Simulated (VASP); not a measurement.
# LaBi3 (Pm-3m) in VASP: single point with PBEsol

Aim: the single point of LaBi3 with PBEsol.

Program: VASP 6.6.1. These are calculated values, not measurements. Logs are shortened: lines on timing, memory, paths and dates and some standing lists are left out, and cuts for length are marked.

### 1 The crystal as given

Symmetry: Pm-3m, No. 221, cubic system. The conventional cell has a = 5.012 Å, b = 5.012 Å, c = 5.012 Å, α = 90.00°, β = 90.00°, γ = 90.00°. La (site symmetry m-3m) is surrounded by 12 Bi at 3.54 Å. Around Bi (site symmetry 4/mmm) lie 4 La at 3.54 Å and 8 Bi at 3.54 Å.

The cell comes from a database or a generator and needn't be the stable form of this composition.

### 2 Single point, PBEsol

Input file INCAR:

```
SYSTEM = LaBi3
PREC     = Accurate       ! precision mode
ENCUT    = 520            ! plane-wave cutoff, eV
EDIFF    = 1E-6           ! SCF threshold, eV
ISMEAR   = -1             ! smearing method
SIGMA    = 0.1            ! smearing width, eV
LREAL    = .False.        ! projectors in reciprocal space
LASPH    = .True.         ! aspherical terms in the spheres
NELM     = 100            ! most SCF steps
ALGO     = Normal         ! electronic algorithm
ISIF     = 2              ! what is computed and relaxed
LWAVE    = .False.        ! write WAVECAR
LCHARG   = .True.         ! write CHGCAR
GGA      = PS             ! functional
LELF     = .True.         ! ELF
LVHAR    = .True.       
NBANDS   = 36             ! bands
```

Input file KPOINTS:

```
Automatic mesh
0
Gamma
  5 5 5
  0 0 0
```

Input file POSCAR:

```
LaBi3
1.0
    5.0117570000      0.0000000000      0.0000000000
    0.0000000000      5.0117570000      0.0000000000
    0.0000000000      0.0000000000      5.0117570000
La Bi
1 3
Direct
    0.0000000000      0.0000000000      0.0000000000
    0.5000000000      0.0000000000      0.5000000000
    0.0000000000      0.5000000000      0.5000000000
    0.5000000000      0.5000000000      0.0000000000
```

Potentials or basis: VASP PAW PBE potentials, release 64 (La, Bi_d).

Started as:

```console
$ cat potpaw_PBE.64/La/POTCAR potpaw_PBE.64/Bi_d/POTCAR > POTCAR
$ mpirun -np 1 vasp_std > vasp.out
```

OUTCAR:

```text
SYSTEM = LaBi3
   PREC = Accurate
   ENCUT = 520
   EDIFF = 1E-6
   ISMEAR = -1
   LREAL = .False.
   LASPH = .True.
   NELM = 100
   ISIF = 2
   GGA = PS

 ion  position               nearest neighbor table
   1  0.000  0.000  0.000-   2 3.54   3 3.54   4 3.54   2 3.54   3 3.54   3 3.54   4 3.54   3 3.54
                             2 3.54   4 3.54   2 3.54   4 3.54
   2  0.500  0.000  0.500-   1 3.54   3 3.54   4 3.54   1 3.54   4 3.54   3 3.54   4 3.54   4 3.54
                             1 3.54   3 3.54   1 3.54   3 3.54
   3  0.000  0.500  0.500-   1 3.54   2 3.54   4 3.54   1 3.54   4 3.54   1 3.54   2 3.54   1 3.54
                             2 3.54   4 3.54   4 3.54   2 3.54
   4  0.500  0.500  0.000-   1 3.54   2 3.54   3 3.54   2 3.54   3 3.54   1 3.54   2 3.54   2 3.54
                             1 3.54   3 3.54   3 3.54   1 3.54

  LATTYP: Found a simple cubic cell.
 ALAT       =     5.0117570000

  Lattice vectors:

 A1 = (   5.0117570000,   0.0000000000,   0.0000000000)
 A2 = (   0.0000000000,   5.0117570000,   0.0000000000)
 A3 = (   0.0000000000,   0.0000000000,   5.0117570000)

Analysis of symmetry for initial positions (statically):
=====================================================================
 Subroutine PRICEL returns:
 Original cell was already a primitive cell.

 Routine SETGRP: Setting up the symmetry group for a
 simple cubic supercell.

 Subroutine GETGRP returns: Found 48 space group operations
 (whereof 48 operations were pure point group operations)
 out of a pool of 48 trial point group operations.

The static configuration has the point symmetry O_h .

Analysis of symmetry for dynamics (positions and initial velocities):
=====================================================================
 Subroutine PRICEL returns:
 Original cell was already a primitive cell.

 Routine SETGRP: Setting up the symmetry group for a
 simple cubic supercell.

 Subroutine GETGRP returns: Found 48 space group operations
 (whereof 48 operations were pure point group operations)
 out of a pool of 48 trial point group operations.

The dynamic configuration has the point symmetry O_h .

 Subroutine INISYM returns: Found 48 space group operations
 (whereof 48 operations are pure point group operations),
 and found     1 'primitive' translations

----------------------------------------------------------------------------------------

                                     Primitive cell

  volume of cell :     125.8839

  direct lattice vectors                    reciprocal lattice vectors
     5.011757000  0.000000000  0.000000000     0.199530823  0.000000000  0.000000000
     0.000000000  5.011757000  0.000000000     0.000000000  0.199530823  0.000000000
     0.000000000  0.000000000  5.011757000     0.000000000  0.000000000  0.199530823

  length of vectors
     5.011757000  5.011757000  5.011757000     0.199530823  0.199530823  0.199530823

  position of ions in fractional coordinates (direct lattice)
     0.000000000  0.000000000  0.000000000
     0.500000000  0.000000000  0.500000000
     0.000000000  0.500000000  0.500000000
     0.500000000  0.500000000  0.000000000

  ion indices of the primitive-cell ions
   primitive index   ion index
                 1           1
                 2           2
                 3           3
                 4           4

----------------------------------------------------------------------------------------

 KPOINTS: Automatic mesh

Automatic generation of k-mesh.
 Grid dimensions read from file:
 generate k-points for:    5    5    5

 Generating k-lattice:

  Cartesian coordinates                     Fractional coordinates (reciprocal lattice)
     0.039906165  0.000000000  0.000000000     0.200000000  0.000000000  0.000000000
     0.000000000  0.039906165  0.000000000     0.000000000  0.200000000  0.000000000
     0.000000000  0.000000000  0.039906165     0.000000000  0.000000000  0.200000000

  Length of vectors
     0.039906165  0.039906165  0.039906165

  Shift w.r.t. Gamma in fractional coordinates (k-lattice)
     0.000000000  0.000000000  0.000000000

 Subroutine IBZKPT returns following result:
 ===========================================

 Found     10 irreducible k-points:

 Following reciprocal coordinates:
            Coordinates               Weight
  0.000000  0.000000  0.000000      1.000000
  0.200000  0.000000  0.000000      6.000000
  0.400000  0.000000  0.000000      6.000000
  0.200000  0.200000  0.000000     12.000000
  0.400000  0.200000  0.000000     24.000000
  0.400000  0.400000  0.000000     12.000000
  0.200000  0.200000  0.200000      8.000000
  0.400000  0.200000  0.200000     24.000000
  0.400000  0.400000  0.200000     24.000000
  0.400000  0.400000  0.400000      8.000000
   k-points           NKPTS =     10   k-points in BZ     NKDIM =     10   number of bands    NBANDS=     36
   number of dos      NEDOS =    301   number of ions     NIONS =      4
   total plane-waves  NPLWV =  64000
   dimension x,y,z NGX =    40 NGY =   40 NGZ =   40
   dimension x,y,z NGXF=    80 NGYF=   80 NGZF=   80
   ions per type =               1   3
   NGX,Y,Z   is equivalent  to a cutoff of  13.27, 13.27, 13.27 a.u.
   NGXF,Y,Z  is equivalent  to a cutoff of  26.54, 26.54, 26.54 a.u.
 SYSTEM =  LaBi3
   PREC   = accura    normal or accurate (medium, high low for compatibility)
   ISTART =      0    job   : 0-new  1-cont  2-samecut
   ICHARG =      2    charge: 1-file 2-atom 10-const
   ISPIN  =      1    spin polarized calculation?
   LNONCOLLINEAR =      F non collinear calculations
   LSORBIT =      F    spin-orbit coupling
   LASPH  =      T    aspherical Exc in radial PAW
   ENCUT  =  520.0 eV  38.22 Ry    6.18 a.u.   9.32  9.32  9.32*2*pi/ulx,y,z
   NELM   =    100;   NELMIN=  2; NELMDL= -5     # of ELM steps
   EDIFF  = 0.1E-05   stopping-criterion for ELM
   LREAL  =      F    real-space projection
   EDIFFG = 0.1E-04   stopping-criterion for IOM
   NSW    =      0    number of steps for IOM
   IBRION =     -1    ionic relax: 0-MD 1-quasi-New 2-CG
   NFREE  =      0    steps in history (QN), initial steepest desc. (CG)
   ISIF   =      2    stress and relaxation
   ISYM   =      2    0-nonsym 1-usesym 2-fastsym
   POTIM  = 0.5000    time-step for ionic-motion
   TEBEG  =    0.0;   TEEND  =   0.0 temperature during run
   PSTRESS=    0.0 pullay stress
   NELECT =      56.0000    total number of electrons
   NUPDOWN=      -1.0000    fix difference up-down
   EMIN   =  10.00;   EMAX   =-10.00  energy-range for DOS
   EFERMI =   0.00;   METHOD = LEGACY
   ISMEAR =    -1;   SIGMA  =   0.10  broadening in eV -4-tet -1-fermi 0-gaus
   EFERMI_NEDOS =   21; number of points for ismear=-14 and -15
   IALGO  =     38    algorithm
   IMIX   =      4    mixing-type and parameters
     AMIX     =   0.40;   BMIX     =  1.00
     AMIX_MAG =   1.60;   BMIX_MAG =  1.00
  volume/ion in A,a.u.               =      31.47       212.38
  Fermi-wavevector in a.u.,A,eV,Ry     =   1.249724  2.361636 21.249722  1.561810
  Thomas-Fermi vector in A             =   2.383751
   LORBIT       =      0    0 simple, 1 ext, 2 COOP (PROOUT), +10 PAW based schemes
   GGA     = PS    functional components
   LHFCALC =     F    Hartree Fock is set to
   AEXX    =    0.0000 exact exchange contribution
   IVDW    =     0    specifies the selected vdW correction
   LEPSILON=     F    determine dielectric tensor
   LRPA    =     F    only Hartree local field effects (RPA)
 non-spin polarized calculation
  energy-cutoff  :      520.00
  volume of cell :      125.88
 maximum number of plane-waves:      3407
 NGX is ok and might be reduce to    40
   NGX = 19   NGY = 19   NGZ = 19

 number of electron      56.0000020 magnetization

 Free energy of the ion-electron system (eV)
  ---------------------------------------------------
  ext. energy  EPLUGINS =         0.00000000
  ---------------------------------------------------
  free energy    TOTEN  =       -20.69981601 eV

  energy without entropy =      -20.62382542  energy(sigma->0) =      -20.66182071

 E-fermi :   8.1895     XC(G=0): -10.3672

 val. band max:        8.0551876208   @ k =   0.0000   0.0000   0.0000
 cond. band min:       8.2074000630   @ k =   0.4000   0.2000   0.0000
 fundamental gap:      0.1522124422
 Fermi energy:         8.1894622066

 k-point     1 :       0.0000    0.0000    0.0000
  band No.  band energies     occupation
      1     -24.9499      2.00000
      2     -14.5403      2.00000
      3     -14.5368      2.00000
      4     -14.5368      2.00000
      5     -14.5368      2.00000
      6     -14.4250      2.00000
[... 28 lines left out ...]
     35       9.9764      0.00000
     36      10.0212      0.00000

 k-point     2 :       0.2000    0.0000    0.0000
  band No.  band energies     occupation
      1     -24.9490      2.00000
      2     -14.5350      2.00000
      3     -14.5312      2.00000
      4     -14.5185      2.00000
      5     -14.5185      2.00000
      6     -14.4338      2.00000
[... 28 lines left out ...]
     35       9.9376      0.00000
     36      10.0411      0.00000

 k-point     3 :       0.4000    0.0000    0.0000
  band No.  band energies     occupation
      1     -24.9477      2.00000
      2     -14.5321      2.00000
      3     -14.5109      2.00000
      4     -14.4698      2.00000
      5     -14.4698      2.00000
      6     -14.4541      2.00000
[... 28 lines left out ...]
     35       9.9249      0.00000
     36       9.9708      0.00000

 k-point     4 :       0.2000    0.2000    0.0000
  band No.  band energies     occupation
      1     -24.9483      2.00000
      2     -14.5247      2.00000
      3     -14.5210      2.00000
      4     -14.5126      2.00000
      5     -14.5037      2.00000
      6     -14.4385      2.00000
[... 28 lines left out ...]
     35       9.9189      0.00000
     36      10.0573      0.00000

 k-point     5 :       0.4000    0.2000    0.0000
  band No.  band energies     occupation
      1     -24.9470      2.00000
      2     -14.5151      2.00000
      3     -14.5054      2.00000
      4     -14.4714      2.00000
      5     -14.4676      2.00000
      6     -14.4568      2.00000
[... 28 lines left out ...]
     35       9.9804      0.00000
     36      10.0650      0.00000

 k-point     6 :       0.4000    0.4000    0.0000
  band No.  band energies     occupation
      1     -24.9460      2.00000
      2     -14.4932      2.00000
      3     -14.4777      2.00000
      4     -14.4756      2.00000
      5     -14.4632      2.00000
      6     -14.4561      2.00000
[... 28 lines left out ...]
     35       9.9955      0.00000
     36      10.0603      0.00000

 k-point     7 :       0.2000    0.2000    0.2000
  band No.  band energies     occupation
      1     -24.9476      2.00000
      2     -14.5245      2.00000
      3     -14.5018      2.00000
      4     -14.5018      2.00000
      5     -14.5005      2.00000
      6     -14.4380      2.00000
[... 28 lines left out ...]
     35       9.9502      0.00000
     36      10.1150      0.00000

 k-point     8 :       0.4000    0.2000    0.2000
  band No.  band energies     occupation
      1     -24.9465      2.00000
      2     -14.5125      2.00000
      3     -14.4927      2.00000
      4     -14.4716      2.00000
      5     -14.4714      2.00000
      6     -14.4549      2.00000
[... 28 lines left out ...]
     35       9.9411      0.00000
     36      10.1635      0.00000

 k-point     9 :       0.4000    0.4000    0.2000
  band No.  band energies     occupation
      1     -24.9456      2.00000
      2     -14.5002      2.00000
      3     -14.4815      2.00000
      4     -14.4781      2.00000
      5     -14.4591      2.00000
      6     -14.4549      2.00000
[... 28 lines left out ...]
     35      10.0231      0.00000
     36      10.1431      0.00000

 k-point    10 :       0.4000    0.4000    0.4000
  band No.  band energies     occupation
      1     -24.9450      2.00000
      2     -14.5017      2.00000
      3     -14.4896      2.00000
      4     -14.4896      2.00000
      5     -14.4581      2.00000
      6     -14.4581      2.00000
[... 28 lines left out ...]
     35      10.1304      0.00000
     36      10.2805      0.00000

------------------------ aborting loop because EDIFF is reached ----------------------------------------

  FORCE on cell =-STRESS in cart. coord.  units (eV):
  Direction    XX          YY          ZZ          XY          YZ          ZX
  --------------------------------------------------------------------------------------
  -------------------------------------------------------------------------------------
  Total       -1.9234498     -1.9234498     -1.9234498     -0.0000000     -0.0000000     -0.0000000
  in kB      -24.4805644    -24.4805644    -24.4805644     -0.0000000     -0.0000000     -0.0000000
  external PRESSURE =     -24.4805644 kB  Pullay stress =       0.0000000 kB

 VOLUME and BASIS-vectors are now :
 -----------------------------------------------------------------------------
  energy-cutoff  :      520.00
  volume of cell :      125.88
      direct lattice vectors                 reciprocal lattice vectors
     5.011757000  0.000000000  0.000000000     0.199530823  0.000000000  0.000000000
     0.000000000  5.011757000  0.000000000     0.000000000  0.199530823  0.000000000
     0.000000000  0.000000000  5.011757000     0.000000000  0.000000000  0.199530823

 POSITION                                       TOTAL-FORCE (eV/Angst)
 -----------------------------------------------------------------------------------
      0.00000      0.00000      0.00000         0.000000      0.000000      0.000000
      2.50588      0.00000      2.50588         0.000000      0.000000      0.000000
      0.00000      2.50588      2.50588         0.000000      0.000000      0.000000
      2.50588      2.50588      0.00000         0.000000      0.000000      0.000000
 -----------------------------------------------------------------------------------
    total drift:                               -0.000000     -0.000000     -0.000000

  FREE ENERGIE OF THE ION-ELECTRON SYSTEM (eV)
  ---------------------------------------------------
  free  energy   TOTEN  =       -20.6998160076 eV

  energy  without entropy=      -20.6238254204  energy(sigma->0) =      -20.66182071
```

Run time: 56 s. Hardware: 1 thread of AMD EPYC 7R13 (Zen 3), shared host; peak memory 0.23 GiB.

What came out:

| Quantity | Value |
| --- | --- |
| Free energy | -20.6998 eV |
| Pressure | -2.4 GPa |
| Band gap on the k mesh | none (metal or under the smearing width) |

Levels at points of the mesh, in eV from the Fermi level:
```tsv
k point	band 24	band 25	band 26	band 27	band 28	band 29	band 30	band 31	band 32	band 33
(0.00, 0.00, 0.00)	-3.41	-3.41	-0.13	-0.13	-0.13	0.79	0.79	1.26	1.26	1.26
```

Caveat: the PAW data sets were made with another functional, which shifts forces and pressure a little; spin-orbit coupling is left out, which moves the levels of the heavy elements.
